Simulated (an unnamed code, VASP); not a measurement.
## Al31Ga5N36 (Al0.87Ga0.13N, wurtzite): VASP beside the unnamed code

Aim: how closely do two programs agree when they are given the same cell, functional and k mesh? The cell is invented: As first built, before any earlier steps moved the atoms or strained the cell (in the runner's words): 3x3x2 conventional cells of the AlN type (72 atoms: 36 N, 31 Al, 5 Ga); Al/Ga share their sites, the best of 600 random draws by like-pair counts in two shells; start lattice by linear mixing of the end members' cells; atoms moved at random by 0.02 A. It may not be a known or stable phase. Of the first pair: The structure shown is the start of the unnamed-code relaxation below; VASP solves that cell, so the two are compared at the walk's first step.

Main program and level: unnamed code; plane waves, with VASP 6.6.1 beside it; PBE.

## (1) The starting structure

The cell holds 72 atoms: 36 N, 31 Al and 5 Ga. Cell: a = 9.365 Å, b = 9.365 Å, c = 10.010 Å, α = 90.0°, β = 90.0°, γ = 120.0°. It derives from AlN (AlN type, space group 186), repeated 3×3×2. As first built, before any earlier steps moved the atoms or strained the cell (in the runner's words): 3x3x2 conventional cells of the AlN type (72 atoms: 36 N, 31 Al, 5 Ga); Al/Ga share their sites, the best of 600 random draws by like-pair counts in two shells; start lattice by linear mixing of the end members' cells; atoms moved at random by 0.02 A.

Coordinates:

```xyz
72
Lattice="9.3651 0.0000 0.0000 -4.6826 8.1104 0.0000 0.0000 0.0000 10.0101" Properties=species:S:1:pos:R:3 pbc="T T T"
N     0.0023    1.7993    1.9096
N     1.5637    0.8885    4.4022
N     0.0045    1.8143    6.8721
N     1.5480    0.8990    9.3960
N    -1.5443    4.5109    1.8753
N     0.0189    3.5820    4.4062
N    -1.5580    4.5166    6.8952
N    -0.0125    3.6096    9.3925
N    -3.1368    7.2193    1.8599
N    -1.5394    6.2866    4.4213
N    -3.1283    7.1983    6.8742
N    -1.5459    6.2725    9.3892
N     3.1067    1.7541    1.9139
N     4.7027    0.9050    4.3908
N     3.1536    1.8037    6.9096
N     4.6866    0.8900    9.4102
N     1.5218    4.5064    1.8776
N     3.1430    3.6052    4.4131
N     1.5481    4.5212    6.9063
N     3.1172    3.6120    9.3926
N     0.0351    7.1836    1.9021
N     1.5732    6.3357    4.3796
N    -0.0333    7.1966    6.9264
N     1.5523    6.3089    9.4032
N     6.2431    1.7940    1.9160
N     7.7882    0.9434    4.3819
N     6.2418    1.8049    6.9012
N     7.7894    0.9323    9.3863
N     4.6221    4.5311    1.8939
N     6.2590    3.6276    4.4281
N     4.6735    4.4783    6.9057
N     6.2628    3.6337    9.3675
N     3.1362    7.2468    1.9443
N     4.7239    6.2971    4.3837
N     3.1220    7.2160    6.9001
N     4.6734    6.3197    9.4076
Al    0.0039    1.8331    0.0120
Al    1.5412    0.9459    2.5081
Al    1.5851    0.8909    7.4826
Al   -1.5386    4.4905   10.0043
Al   -0.0094    3.6186    2.5109
Al   -1.5730    4.4874    4.9879
Al   -3.0695    7.2253    9.9970
Al   -1.5598    6.3041    2.5005
Al   -3.1142    7.2039    4.9774
Al   -1.5587    6.3476    7.5276
Al    3.1393    1.8086    0.0030
Al    4.6833    0.9175    2.5118
Al    3.1169    1.7952    5.0003
Al    4.6808    0.9115    7.4904
Al    1.5826    4.5332    0.0039
Al    1.5999    4.4871    4.9593
Al   -0.0134    7.2067    9.9775
Al    1.5860    6.2850    2.4531
Al    0.0333    7.1877    5.0036
Al    1.5694    6.2750    7.5014
Al    6.1991    1.7974    0.0014
Al    7.7913    0.9017    2.4778
Al    6.2105    1.8092    5.0149
Al    4.6834    4.4865    9.9904
Al    6.2441    3.6038    2.4820
Al    4.6503    4.5126    5.0310
Al    6.2705    3.6002    7.4866
Al    3.1167    7.1645   10.0049
Al    4.6623    6.2913    2.4767
Al    3.1402    7.1695    5.0016
Al    4.6589    6.2889    7.5158
Ga    0.0001    1.7863    5.0189
Ga   -0.0070    3.6067    7.5070
Ga    3.1098    3.6032    2.4980
Ga    3.1219    3.5893    7.5272
Ga    7.8168    0.8923    7.5254
```

## (2) the unnamed code: relaxation, PBE

The unnamed code runs on its default PAW (the set named soft_2) files.

The two programs are compared at the cell with which this relaxation starts, whose forces are those of its first step.

Contents of input.yaml:

```yaml
crystal:
  lattice:
    - [9.36513, 0.0, 0.0]
    - [-4.68257, 8.11044, 0.0]
    - [0.0, 0.0, 10.0101]
  atoms:
    - { symbol: "N", position: [0.11117, 0.22185, 0.19077] }
    - { symbol: "N", position: [0.22175, 0.10955, 0.43978] }
    - { symbol: "N", position: [0.11233, 0.2237, 0.68652] }
    - { symbol: "N", position: [0.22072, 0.11085, 0.93865] }
    - { symbol: "N", position: [0.1132, 0.55619, 0.18734] }
    - { symbol: "N", position: [0.22284, 0.44165, 0.44018] }
    - { symbol: "N", position: [0.11208, 0.55689, 0.68882] }
    - { symbol: "N", position: [0.22119, 0.44505, 0.9383] }
    - { symbol: "N", position: [0.11012, 0.89013, 0.1858] }
    - { symbol: "N", position: [0.22318, 0.77512, 0.44168] }
    - { symbol: "N", position: [0.10973, 0.88753, 0.68673] }
    - { symbol: "N", position: [0.22163, 0.77339, 0.93797] }
    - { symbol: "N", position: [0.43987, 0.21628, 0.1912] }
    - { symbol: "N", position: [0.55795, 0.11159, 0.43864] }
    - { symbol: "N", position: [0.44793, 0.22239, 0.69026] }
    - { symbol: "N", position: [0.5553, 0.10973, 0.94007] }
    - { symbol: "N", position: [0.44031, 0.55563, 0.18757] }
    - { symbol: "N", position: [0.55786, 0.44451, 0.44086] }
    - { symbol: "N", position: [0.44403, 0.55746, 0.68993] }
    - { symbol: "N", position: [0.55553, 0.44535, 0.93831] }
    - { symbol: "N", position: [0.44661, 0.88572, 0.19002] }
    - { symbol: "N", position: [0.55858, 0.78118, 0.43752] }
    - { symbol: "N", position: [0.44011, 0.88733, 0.69194] }
    - { symbol: "N", position: [0.55469, 0.77788, 0.93937] }
    - { symbol: "N", position: [0.77723, 0.2212, 0.19141] }
    - { symbol: "N", position: [0.88978, 0.11632, 0.43775] }
    - { symbol: "N", position: [0.77776, 0.22254, 0.68942] }
    - { symbol: "N", position: [0.88922, 0.11495, 0.93768] }
    - { symbol: "N", position: [0.77288, 0.55868, 0.1892] }
    - { symbol: "N", position: [0.89197, 0.44727, 0.44236] }
    - { symbol: "N", position: [0.77511, 0.55216, 0.68987] }
    - { symbol: "N", position: [0.89275, 0.44803, 0.9358] }
    - { symbol: "N", position: [0.78164, 0.89352, 0.19423] }
    - { symbol: "N", position: [0.89262, 0.77642, 0.43793] }
    - { symbol: "N", position: [0.77822, 0.88972, 0.68931] }
    - { symbol: "N", position: [0.88862, 0.7792, 0.93981] }
    - { symbol: Al, position: [0.11343, 0.22602, 0.0012] }
    - { symbol: Al, position: [0.22288, 0.11663, 0.25056] }
    - { symbol: Al, position: [0.22418, 0.10985, 0.74751] }
    - { symbol: Al, position: [0.11255, 0.55367, 0.99942] }
    - { symbol: Al, position: [0.22208, 0.44616, 0.25084] }
    - { symbol: Al, position: [0.10868, 0.55329, 0.49829] }
    - { symbol: Al, position: [0.11768, 0.89087, 0.99869] }
    - { symbol: Al, position: [0.22209, 0.77728, 0.2498] }
    - { symbol: Al, position: [0.11158, 0.88823, 0.49724] }
    - { symbol: Al, position: [0.22488, 0.78264, 0.752] }
    - { symbol: Al, position: [0.44671, 0.223, 0.0003] }
    - { symbol: Al, position: [0.55664, 0.11313, 0.25093] }
    - { symbol: Al, position: [0.4435, 0.22135, 0.49953] }
    - { symbol: Al, position: [0.556, 0.11238, 0.74828] }
    - { symbol: Al, position: [0.44845, 0.55893, 0.00039] }
    - { symbol: Al, position: [0.44746, 0.55325, 0.49543] }
    - { symbol: Al, position: [0.44285, 0.88857, 0.99674] }
    - { symbol: Al, position: [0.55682, 0.77493, 0.24506] }
    - { symbol: Al, position: [0.44667, 0.88623, 0.49986] }
    - { symbol: Al, position: [0.55443, 0.7737, 0.74938] }
    - { symbol: Al, position: [0.77274, 0.22162, 0.00014] }
    - { symbol: Al, position: [0.88754, 0.11118, 0.24753] }
    - { symbol: Al, position: [0.77469, 0.22307, 0.50098] }
    - { symbol: Al, position: [0.77668, 0.55318, 0.99803] }
    - { symbol: Al, position: [0.88891, 0.44434, 0.24795] }
    - { symbol: Al, position: [0.77475, 0.5564, 0.50259] }
    - { symbol: Al, position: [0.89151, 0.4439, 0.7479] }
    - { symbol: Al, position: [0.77448, 0.88337, 0.99948] }
    - { symbol: Al, position: [0.88569, 0.77571, 0.24742] }
    - { symbol: Al, position: [0.7773, 0.88398, 0.49966] }
    - { symbol: Al, position: [0.88518, 0.77541, 0.75082] }
    - { symbol: Ga, position: [0.11014, 0.22025, 0.50138] }
    - { symbol: Ga, position: [0.2216, 0.4447, 0.74994] }
    - { symbol: Ga, position: [0.5542, 0.44427, 0.24955] }
    - { symbol: Ga, position: [0.55463, 0.44255, 0.75196] }
    - { symbol: Ga, position: [0.88968, 0.11002, 0.75178] }
kpoints:
  mp_grid: { grid: [2, 2, 2] }
hamiltonian:
  xc: pbe
scf:
  occupations: { method: fixed }
output:
  forces: true
  stress: true
relax:
  f_tol: 0.02
  max_steps: 45
  cell: { stress_tol: 0.1 }
```

The run is started by

```
$ dft run input.yaml --threads 8 --pin off --max-ram 15360MiB --backend cpu --events-out ev --progress --plain --runs-dir out
```

Numbers of over 12 decimals in the logs are rounded to 6 here.

What it wrote:

```text
The last accepted step is kept in <dir> (removed where the run ends without a failure and the disk answers)
Engine: dft, aarch64-unknown-linux-gnu
Pseudopotentials: kind: paw
Pseudopotential: N, paw, valence charge 5, recommended cutoff 420 eV (normal), N.paw
Pseudopotential: Al, paw, valence charge 3, recommended cutoff 420 eV (normal), Al.paw
Pseudopotential: Ga, paw, valence charge 13, recommended cutoff 420 eV (normal), Ga.paw
Functional definition: PBE
  parameter kappa = 0.804
  parameter beta = 0.066725
  exchange = pbe_x(kappa = kappa, mu = beta*pi^2/3)
  correlation = pbe_c(beta = beta)
Crystal: 72 atoms, lattice volume = 760.320 Å³
Basis set: ecut = 420 eV, 14865 PW (Γ), exchange–correlation on 128×128×144 points (8 copies of the dense FFT grid, shifted against one another)
Bands: 241, of which v1, the nominal top of the filled ones, is band 169 counted from 1 (168 counted from 0)
Symmetry: 1 space group operations
Space group: P1 (ITA 1), of the structure as read, at distance tolerance 9.1e-5 Å
k-points: 8
Non-local potential: N, projectors of the file, l = 0: 2, l = 1: 2, l = 2: 1
Non-local potential: Al, projectors of the file, l = 0: 2, l = 1: 2, l = 2: 1
Non-local potential: Ga, projectors of the file, l = 0: 2, l = 1: 2, l = 2: 3, l = 3: 1
PAW form: soft (Blöchl's): semilocal exchange-correlation on the pseudo side does not see the compensation charge
PAW one-centre angular grid: N, 110 points (default); XC on 64 Gauss nodes
PAW one-centre angular grid: Al, 110 points (default); XC on 64 Gauss nodes
PAW one-centre angular grid: Ga, 590 points (default); XC on 64 Gauss nodes
Initial density: superposition of atomic densities (neutral atoms: chi_scale 0, normalization atom), corrected by the library's trained network
Initial wavefunctions: pseudopotential atomic-orbital guess
Functional: x = pbe(κ = 0.804, μ = 0.219515), c = pbe(β = 0.066725)
SCF iter   1: F=—  HF=-49489.556663 eV  |F-HF|=—  |Δ(HF+E_count)|=         —  Δρ=1.18e-3  dr2=2.17e-2  ethr=1.77e-3  ⟨swp⟩=4.8  Hψ=6533  notcnv=0  defer=550
preconditioner: auto → Resta (q_TF=auto, 2.383 Å⁻¹)  ε∞=4.0  [insulator: Δε(μ)=3.804 eV  Ē_g=14.214 eV  n_scr=162 (ndim 8)  ℏωp=24.8 eV  f_vac=0.000  ε∞_Penn≈4.0]
SCF iter   2: F=—  HF=-49489.553343 eV  |F-HF|=—  |Δ(HF+E_count)|=   3.32e-3  Δρ=6.84e-4  dr2=4.47e-3  ethr=6.41e-6  ⟨swp⟩=2.2  Hψ=2665  notcnv=0  defer=560
SCF iter   3: F=—  HF=-49489.553877 eV  |F-HF|=—  |Δ(HF+E_count)|=   5.34e-4  Δρ=2.47e-4  dr2=7.59e-4  ethr=1.32e-6  ⟨swp⟩=2.0  Hψ=2747  notcnv=0  defer=376
automatic band count: iteration 3 solves 218 bands in place of 241: the levels show a gap, and the empty bands left out lie too high to hold charge; the band table lists the bands solved (type scf.n_extra_bands for more)
SCF iter   4: F=—  HF=-49489.553830 eV  |F-HF|=—  |Δ(HF+E_count)|=   4.63e-5  Δρ=7.82e-5  dr2=4.89e-5  ethr=2.25e-7  ⟨swp⟩=2.0  Hψ=2720  notcnv=0  defer=373
SCF iter   5: F=—  HF=-49489.550680 eV  |F-HF|=—  |Δ(HF+E_count)|=   3.15e-3  Δρ=3.30e-5  dr2=6.92e-6  ethr=1.45e-8  ⟨swp⟩=2.0  Hψ=2786  notcnv=0  defer=357
SCF iter   6: F=—  HF=-49489.550679 eV  |F-HF|=—  |Δ(HF+E_count)|=   1.19e-6  Δρ=1.03e-5  dr2=6.00e-7  ethr=2.05e-9  ⟨swp⟩=2.0  Hψ=2738  notcnv=0  defer=357
SCF iter   7: F=-49489.550679 eV  HF=-49489.550679 eV  |F-HF|=8.41e-9  |Δ(HF+E_count)|=   1.23e-7  Δρ=3.57e-6  dr2=7.13e-8  ethr=2.96e-11  ⟨swp⟩=4.0  Hψ=5784  notcnv=0
SCF 1 converged in 7 iterations: F = -49489.550679 eV  dr2 = 7.13e-8
  greatest PAW one-centre occupation: 0.996 electrons in one spin orbital (limit 2), on the Ga atom at site 67 (counted from 0), in its partial waves of l = 2
relax step   1: F+E_penalty+E_count = -49489.55067909 eV  Δ(F+E_penalty+E_count) = +0.000e0 eV  max|allowed force component| = 2.222e0 eV/Å  Δτ_max = 0.0000 Å  P = +4.961 GPa  Ω = 760.320 Å³  (7 SCF iters, dr2 threshold 1.00e-7 eV, accepted)
Crystal: 72 atoms, lattice volume = 769.795 Å³
Basis set: ecut = 420 eV, 14937 PW (Γ), exchange–correlation on 128×128×144 points (8 copies of the dense FFT grid, shifted against one another)
Initial density: handed on by an earlier stage of this run
Initial wavefunctions: those handed on with the density
iter 1 solved again at ethr=9.52e-5 eV; its pass at ethr=3.10e-3 eV (dr2=3.22e-1 eV) is discarded
SCF iter   1: F=—  HF=-49490.886869 eV  |F-HF|=—  |Δ(HF+E_count)|=         —  Δρ=6.09e-3  dr2=3.26e-1  ethr=9.52e-5  ⟨swp⟩=1.2  Hψ=5439  notcnv=0  defer=373
automatic band count: iteration 1 solves 218 bands in place of 241: the levels show a gap, and the empty bands left out lie too high to hold charge; the band table lists the bands solved (type scf.n_extra_bands for more)
preconditioner: auto → Resta (q_TF=auto, 2.379 Å⁻¹)  ε∞=4.5  [insulator: Δε(μ)=3.721 eV  Ē_g=13.232 eV  n_scr=162 (ndim 8)  ℏωp=24.6 eV  f_vac=0.000  ε∞_Penn≈4.5]
[...]
atom  32  N      0.00012975    -0.00002855    -0.00020238
  atom  33  N     -0.00014102    -0.00030633    -0.00011303
  atom  34  N     -0.00002308     0.00048666    -0.00032283
  atom  35  N      0.00008724    -0.00022744    -0.00040322
  atom  36  N      0.00005781     0.00032639    -0.00020639
  atom  37  Al    -0.00015240    -0.00025700    -0.00038599
  atom  38  Al     0.00002534     0.00026252     0.00015149
  atom  39  Al     0.00006141     0.00032089     0.00004174
  atom  40  Al     0.00004783     0.00014175    -0.00018450
  atom  41  Al     0.00025209     0.00004917     0.00030293
  atom  42  Al     0.00007805    -0.00015623     0.00059244
  atom  43  Al     0.00010025    -0.00015612    -0.00015419
  atom  44  Al    -0.00005509     0.00001462     0.00002536
  atom  45  Al    -0.00000328     0.00007263     0.00049348
  atom  46  Al     0.00007169    -0.00014862    -0.00004806
  atom  47  Al     0.00006202    -0.00004993     0.00048828
  atom  48  Al    -0.00030086     0.00023448     0.00002112
  atom  49  Al     0.00004342     0.00010089     0.00086177
  atom  50  Al    -0.00020927     0.00013632     0.00001313
  atom  51  Al     0.00004147    -0.00007295     0.00020419
  atom  52  Al    -0.00006809    -0.00021164     0.00099628
  atom  53  Al    -0.00020027     0.00003189     0.00009438
  atom  54  Al     0.00009719    -0.00039869    -0.00006147
  atom  55  Al     0.00000022     0.00002995     0.00020533
[...]
atom  65  Al    -0.00007949    -0.00035602    -0.00011599
  atom  66  Al    -0.00012252     0.00025449     0.00066348
  atom  67  Al    -0.00009946    -0.00044677     0.00011414
  atom  68  Ga     0.00034251    -0.00030992     0.00121497
  atom  69  Ga     0.00043286     0.00059804     0.00033999
  atom  70  Ga    -0.00015103    -0.00005279     0.00047777
  atom  71  Ga     0.00020754     0.00010678     0.00082722
  atom  72  Ga     0.00002262    -0.00031961     0.00070973
  max |Σ_I F_I| component: 2.21e-4 eV/Å
--- Stress (GPa, compression-positive) ---
        0.006305       0.000087      -0.000015
        0.000087       0.006389      -0.000109
       -0.000015      -0.000118       0.008531
  P = ⅓ Tr σ = 0.0071 GPa (0.071 kbar)
--- Relaxed structure (5 steps of the walk, 5 accepted, 2 SCFs on fresh bases) ---
  F+E_penalty+E_count = -49491.24137914 eV   max|allowed force component| = 1.212e-3 eV/Å   (the final SCF, on the basis selected at the relaxed cell)
  cell:  # Å, volume = 777.4297 Å³
    - [9.424325, 4.183324845525682e-5, 0.000337393]
    - [-4.712131, 8.161414, 3.5048929341742105e-5]
    - [0.000360629, 0.000251468, 10.107514]
  atoms:
    - { symbol: N, position: [0.111398, 0.221818, 0.191178] }
    - { symbol: N, position: [0.225223, 0.107548, 0.436705] }
    - { symbol: N, position: [0.113829, 0.219302, 0.691740] }
    - { symbol: N, position: [0.222136, 0.110659, 0.940149] }
    - { symbol: N, position: [0.110817, 0.556093, 0.189565] }
    - { symbol: N, position: [0.224925, 0.450239, 0.437089] }
    - { symbol: N, position: [0.108394, 0.558471, 0.687281] }
    - { symbol: N, position: [0.222165, 0.444516, 0.946250] }
    - { symbol: N, position: [0.110983, 0.888193, 0.188449] }
    - { symbol: N, position: [0.222611, 0.778160, 0.438805] }
    - { symbol: N, position: [0.111243, 0.888807, 0.689150] }
    - { symbol: N, position: [0.222364, 0.777603, 0.939005] }
    - { symbol: N, position: [0.441945, 0.216119, 0.187765] }
    - { symbol: N, position: [0.555341, 0.110508, 0.438711] }
    - { symbol: N, position: [0.441342, 0.215920, 0.688479] }
    - { symbol: N, position: [0.555951, 0.110798, 0.938880] }
    - { symbol: N, position: [0.442446, 0.558921, 0.188891] }
    - { symbol: N, position: [0.555792, 0.444026, 0.445365] }
    - { symbol: N, position: [0.447013, 0.561116, 0.686545] }
    - { symbol: N, position: [0.555746, 0.444405, 0.945425] }
    - { symbol: N, position: [0.444396, 0.888733, 0.188800] }
    - { symbol: N, position: [0.555538, 0.778241, 0.438378] }
    - { symbol: N, position: [0.444458, 0.888670, 0.689128] }
    - { symbol: N, position: [0.555888, 0.778000, 0.939076] }
[...]
- { symbol: N, position: [0.784046, 0.558582, 0.188068] }
    - { symbol: N, position: [0.888920, 0.444315, 0.438483] }
    - { symbol: N, position: [0.784056, 0.558630, 0.688104] }
    - { symbol: N, position: [0.889180, 0.444122, 0.939074] }
    - { symbol: N, position: [0.777485, 0.887813, 0.189748] }
    - { symbol: N, position: [0.889413, 0.777862, 0.438811] }
    - { symbol: N, position: [0.775058, 0.883054, 0.687365] }
    - { symbol: N, position: [0.889077, 0.778006, 0.938890] }
    - { symbol: Al, position: [0.111693, 0.221605, 0.00163909] }
    - { symbol: Al, position: [0.221775, 0.109335, 0.248161] }
    - { symbol: Al, position: [0.222469, 0.108638, 0.750652] }
    - { symbol: Al, position: [0.110591, 0.556124, 1.000287] }
    - { symbol: Al, position: [0.221636, 0.445065, 0.248078] }
    - { symbol: Al, position: [0.110849, 0.556545, 0.497773] }
    - { symbol: Al, position: [0.110993, 0.888345, 0.998898] }
    - { symbol: Al, position: [0.222405, 0.778020, 0.248784] }
    - { symbol: Al, position: [0.111242, 0.888010, 0.498881] }
    - { symbol: Al, position: [0.222403, 0.778492, 0.748724] }
    - { symbol: Al, position: [0.444230, 0.220794, -0.0008034] }
    - { symbol: Al, position: [0.555464, 0.109888, 0.249133] }
    - { symbol: Al, position: [0.444508, 0.220481, 0.499252] }
    - { symbol: Al, position: [0.555032, 0.109920, 0.749062] }
    - { symbol: Al, position: [0.445152, 0.556848, 0.00059553] }
    - { symbol: Al, position: [0.445047, 0.557180, 0.498090] }
    - { symbol: Al, position: [0.444565, 0.888763, 0.998823] }
    - { symbol: Al, position: [0.555717, 0.778935, 0.249193] }
    - { symbol: Al, position: [0.444512, 0.888754, 0.498636] }
    - { symbol: Al, position: [0.555813, 0.778898, 0.749248] }
    - { symbol: Al, position: [0.777197, 0.222730, 0.000315493] }
    - { symbol: Al, position: [0.888041, 0.110481, 0.247902] }
    - { symbol: Al, position: [0.776754, 0.222419, 0.497809] }
    - { symbol: Al, position: [0.779383, 0.556232, 0.999115] }
    - { symbol: Al, position: [0.889724, 0.444406, 0.249152] }
    - { symbol: Al, position: [0.779426, 0.556180, 0.499090] }
    - { symbol: Al, position: [0.889219, 0.444965, 0.749195] }
    - { symbol: Al, position: [0.777217, 0.887411, 1.000310] }
    - { symbol: Al, position: [0.890117, 0.778565, 0.249078] }
    - { symbol: Al, position: [0.776759, 0.887413, 0.497827] }
    - { symbol: Al, position: [0.890012, 0.778101, 0.748974] }
    - { symbol: Ga, position: [0.111336, 0.221833, 0.497545] }
    - { symbol: Ga, position: [0.222299, 0.446052, 0.751211] }
    - { symbol: Ga, position: [0.555913, 0.444096, 0.249786] }
    - { symbol: Ga, position: [0.556439, 0.444313, 0.749629] }
    - { symbol: Ga, position: [0.886955, 0.109678, 0.751084] }
```

Run time: 77 s. Hardware: 8 threads of Arm Neoverse V2, shared host; peak memory 6.4 GiB.

Reading the cycles: dr2 is the Hartree energy of the density residual (eV), the measure of convergence; HF is the Harris–Foulkes estimate of the energy, which meets the free energy F at convergence.

(Part 1 of 2 ends here.)

[Lines on the potential files, build, host, timing and source positions are cut from VASP's logs without a mark.]

[Logs are printed without paths, hosts, clocks, repeated set-up lines and the standing remarks that a program may print on its own settings, such as how far it seeks lower states.]

[Hosts, paths, dates, database ids (printed as entryN), source tags and the programs' standing remarks are cut or masked in the printed files.]

[VASP runs that did not converge can be left out without a line of their own.]
